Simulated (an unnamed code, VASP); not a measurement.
# Ga2S3: VASP beside the unnamed code

Aim: how closely do two programs agree when they are given the same cell, functional and k mesh? The cell is taken from a series of runs on this material, whose earlier steps may have relaxed, scaled, displaced or heated it; both programs get it as it stands.

Calculated with the unnamed code; plane waves, with VASP 6.6.1 beside it; HSE06.

## 1. The structure

Symmetry: Imm2, No. 44, orthorhombic system. Conventional cell: a = 3.599 Å, b = 10.918 Å, c = 5.346 Å, α = 90.00°, β = 90.00°, γ = 90.00°. Nearest to Ga lie 4 S at 2.20 to 2.31 Å. Nearest to S lie 3 Ga at 2.30 to 2.31 Å. S has 2 Ga at 2.20 Å nearest. Farther neighbours and most contacts between anions are not listed.

## 2. VASP: single point, HSE06

With cell and atoms fixed, the geometry can't cause a difference; cores, projectors, grids and the points listed under the comparison can.

Lines of VASP's logs that name or quote its potential files are left out.

The run reads the wave functions of an earlier VASP run, which isn't shown here.

The input, INCAR:

```
SYSTEM = Ga2S3
PREC = Accurate
ENCUT = 400
EDIFF = 1E-06
NELM = 100
ISMEAR = 0
SIGMA = 0.01
LREAL = .FALSE.
ALGO = Normal
LHFCALC = .TRUE.
AEXX = 0.25
GGA = PE
HFSCREEN = 0.208
LASPH = .TRUE.
NBANDS = 28
PRECFOCK = Fast
LORBIT = 11
LWAVE = .FALSE.
LCHARG = .FALSE.
KPAR = 8
ISIF = 2
```

The input, POSCAR:

```
Ga2S3
1.0
   -1.7996110048      5.4592068944      2.6730524600
    1.7996110048     -5.4592068944      2.6730524600
    1.7996110048      5.4592068944     -2.6730524600
Ga S
2 3
Direct
    0.1678043686      0.0080112159      0.1597931527
    0.8482180632      0.0080112159      0.8402068473
    0.9002292800      0.2383757671      0.6618535129
    0.5765222542      0.2383757671      0.3381464871
    0.2572250440      0.2572250440      0.0000000000
```

The input, KPOINTS:

```
Automatic mesh
0
Gamma
4 4 4
0 0 0
```

Potentials, in the order of the species: Ga_d and S (PBE family, release 64).

Started as:

```
$ mpirun -np 8 vasp_std
```

Numbers of over 12 decimals in the logs are rounded to 6 here.

Output:

```text
[banner, memory and clock lines left out]
running    8 mpi-ranks, on    1 nodes
 distrk:  each k-point on    1 cores,    8 groups
 distr:  one band on    1 cores,    1 groups

 POSCAR found type information on POSCAR GaS
 POSCAR found :  2 types and       5 ions
|                                                                             |
|           W    W    AA    RRRRR   N    N  II  N    N   GGGG   !!!           |
|           W    W   A  A   R    R  NN   N  II  NN   N  G    G  !!!           |
|           W    W  A    A  R    R  N N  N  II  N N  N  G       !!!           |
|           W WW W  AAAAAA  RRRRR   N  N N  II  N  N N  G  GGG   !            |
|           WW  WW  A    A  R   R   N   NN  II  N   NN  G    G                |
|           W    W  A    A  R    R  N    N  II  N    N   GGGG   !!!           |
|                                                                             |
|     For optimal performance we recommend to set                             |
|       NCORE = 2 up to number-of-cores-per-socket                            |
|     NCORE specifies how many cores store one orbital (NPAR=cpu/NCORE).      |
|     This setting can greatly improve the performance of VASP for DFT.       |
|     The default, NCORE=1 might be grossly inefficient on modern             |
|     multi-core architectures or massively parallel machines. Do your        |
|     Unfortunately you need to use the default for GW and RPA                |
|     calculations (for HF NCORE is supported but not extensively tested      |
|     yet).                                                                   |
|                                                                             |

 LDA part: xc-table for (Slater+PW92), standard interpolation
 found WAVECAR, reading the header
 POSCAR, INCAR and KPOINTS ok, starting setup
 FFT: planning ... GRIDC
 FFT: planning ... GRID_SOFT
 FFT: planning ... GRID
 reading WAVECAR
 the WAVECAR file was read successfully
 initial charge from wavefunction
 entering main loop
       N       E                     dE             d eps       ncg     rms          rms(c)
DAV:   1    -0.260946511398E+02   -0.26095E+02   -0.13239E+00  1432   0.259E+01    0.134E+00
DAV:   2    -0.261018572428E+02   -0.72061E-02   -0.21766E-01  1508   0.518E+00    0.163E+00
DAV:   3    -0.260982669226E+02    0.35903E-02   -0.22342E-02  1628   0.169E+00    0.124E+00
DAV:   4    -0.260973883313E+02    0.87859E-03   -0.44485E-03  1408   0.558E-01    0.659E-01
DAV:   5    -0.260971028783E+02    0.28545E-03   -0.42475E-04  1216   0.159E-01    0.372E-01
DAV:   6    -0.260970034220E+02    0.99456E-04   -0.81293E-05  1360   0.679E-02    0.200E-01
DAV:   7    -0.260969682682E+02    0.35154E-04   -0.22786E-05  1248   0.319E-02    0.107E-01
DAV:   8    -0.260969561832E+02    0.12085E-04   -0.76019E-06  1088   0.173E-02    0.581E-02
DAV:   9    -0.260969519786E+02    0.42047E-05   -0.26341E-06  1052   0.105E-02    0.311E-02
DAV:  10    -0.260969504658E+02    0.15128E-05   -0.78944E-07   680   0.643E-03    0.171E-02
DAV:  11    -0.260969498820E+02    0.58376E-06   -0.38840E-07   636   0.486E-03
   1 F= -.26096950E+02 E0= -.26096950E+02  d E =-.189204E-14
```

OUTCAR, selected parts (step 2):

```text
ion  position               nearest neighbor table
   1  0.168  0.008  0.160-   5 2.20   4 2.30   3 2.31   3 2.31
   2  0.848  0.008  0.840-   5 2.20   3 2.30   4 2.31   4 2.31
   3  0.900  0.238  0.662-   2 2.30   1 2.31   1 2.31
   4  0.577  0.238  0.338-   1 2.30   2 2.31   2 2.31
   5  0.257  0.257  0.000-   2 2.20   1 2.20

  LATTYP: Found a body centered orthorhombic cell.
 ALAT       =     3.5992220096
 B/A-ratio  =     1.4853501412
 C/A-ratio  =     3.0335482945

 Subroutine GETGRP returns: Found  4 space group operations
 (whereof  4 operations were pure point group operations)

The static configuration has the point symmetry C_2v.

 Found     18 irreducible k-points:

   k-points           NKPTS =     18   k-points in BZ     NKDIM =     64   number of bands    NBANDS=     28

   dimension x,y,z NGX =    42 NGY =   42 NGZ =   42
   dimension x,y,z NGXF=    84 NGYF=   84 NGZF=   84

   ENCUT  =  400.0 eV  29.40 Ry    5.42 a.u.  10.34 10.34 10.34*2*pi/ulx,y,z

   NELECT =      44.0000    total number of electrons

 k-points in reciprocal lattice and weights: Automatic mesh
   0.00000000  0.00000000  0.00000000       0.016
   0.25000000  0.00000000  0.00000000       0.062
   0.50000000  0.00000000  0.00000000       0.031
   0.00000000  0.25000000 -0.00000000       0.062
   0.25000000  0.25000000  0.00000000       0.125
   0.50000000  0.25000000  0.00000000       0.125
  -0.25000000  0.25000000 -0.00000000       0.062
   0.00000000  0.50000000 -0.00000000       0.031
   0.25000000  0.50000000  0.00000000       0.125
[...]
-0.25000000 -0.25000000  0.25000000       0.031
   0.50000000  0.50000000  0.50000000       0.016

  exchange ACFDT corr.  =         0.00000000  see jH, gK, PRB 81, 115126

 average (electrostatic) potential at core
       1 -59.5839       2 -59.5839       3 -84.1328       4 -84.1328       5 -83.0578

 E-fermi :   3.5118

 k-point     1 :       0.0000    0.0000    0.0000
  band No.  band energies     occupation
    ...
     18       0.2568      2.00000
     19       1.1435      2.00000
     20       2.3400      2.00000
     21       2.3770      2.00000
     22       3.3252      2.00000
     23       6.1562      0.00000
     24       7.2918      0.00000
     25       8.6675      0.00000
     26       9.8447      0.00000
     27       9.9175      0.00000
    ...

 k-point     2 :       0.2500    0.0000    0.0000
  band No.  band energies     occupation
    ...
     18       0.3714      2.00000
     19       1.0028      2.00000
     20       1.0783      2.00000
     21       2.0304      2.00000
     22       3.2147      2.00000
     23       7.0004      0.00000
     24       7.2646      0.00000
     25       8.5948      0.00000
     26       9.3501      0.00000
     27      10.1971      0.00000
    ...

 k-point     3 :       0.5000    0.0000    0.0000
  band No.  band energies     occupation
    ...
     18       0.6292      2.00000
     19       0.8345      2.00000
     20       1.1506      2.00000
     21       1.6202      2.00000
     22       3.1687      2.00000
     23       6.5811      0.00000
     24       7.4086      0.00000
     25       8.5069      0.00000
     26       9.2166      0.00000
     27      10.1890      0.00000
    ...

  Total        2.1121428      1.2272526      0.7847747      0.0000000      0.0000000      0.0000000
  in kB       32.2150038     18.7184065     11.9696074      0.0000000      0.0000000      0.0000000
  external PRESSURE =      20.9676726 kB  Pullay stress =       0.0000000 kB

  energy-cutoff  :      400.00
  volume of cell :      105.05
      direct lattice vectors                 reciprocal lattice vectors
    -1.799611005  5.459206894  2.673052460     0.000000000  0.091588395  0.187052072
     1.799611005 -5.459206894  2.673052460     0.277837821  0.000000000  0.187052072
     1.799611005  5.459206894 -2.673052460     0.277837821  0.091588395  0.000000000

 POSITION                                       TOTAL-FORCE (eV/Angst)
 -----------------------------------------------------------------------------------
     -0.00000      1.74469      0.04283        -0.000000     -0.035212      0.002220
      0.00000      9.17373      0.04283        -0.000000      0.035212      0.002220
      0.00000      7.22639      1.27438         0.000000      0.027602      0.006924
     -0.00000      3.69202      1.27438         0.000000     -0.027602      0.006924
      0.00000      0.00000      1.37515         0.000000      0.000000     -0.018287
 -----------------------------------------------------------------------------------
    total drift:                               -0.000025     -0.000006     -0.000338

  FREE ENERGIE OF THE ION-ELECTRON SYSTEM (eV)
  ---------------------------------------------------
  free  energy   TOTEN  =       -26.0969498820 eV

  energy  without entropy=      -26.0969498820  energy(sigma->0) =      -26.09694988

 total charge
# of ion       s       p       d       tot
------------------------------------------
    1        0.789   0.801  10.087  11.677
    2        0.789   0.801  10.087  11.677
    3        1.332   2.430   0.000   3.762
    4        1.332   2.430   0.000   3.762
    5        1.340   2.419   0.000   3.759
--------------------------------------------------
tot          5.580   8.881  20.175  34.636

[... 3 further parts left out ...]
```

The run ends at a pressure of 2.10 GPa, with forces up to 0.035 eV/Å.

[end of part 1 of 2]

[Lines on the potential files, build, host, timing and source positions are cut from VASP's logs without a mark.]

[Logs are printed without paths, hosts, clocks, repeated set-up lines and the standing remarks that a program may print on its own settings, such as how far it seeks lower states.]

[Hosts, paths, dates, database ids (printed as entryN), source tags and the programs' standing remarks are cut or masked in the printed files.]

[VASP runs that did not converge can be left out without a line of their own.]
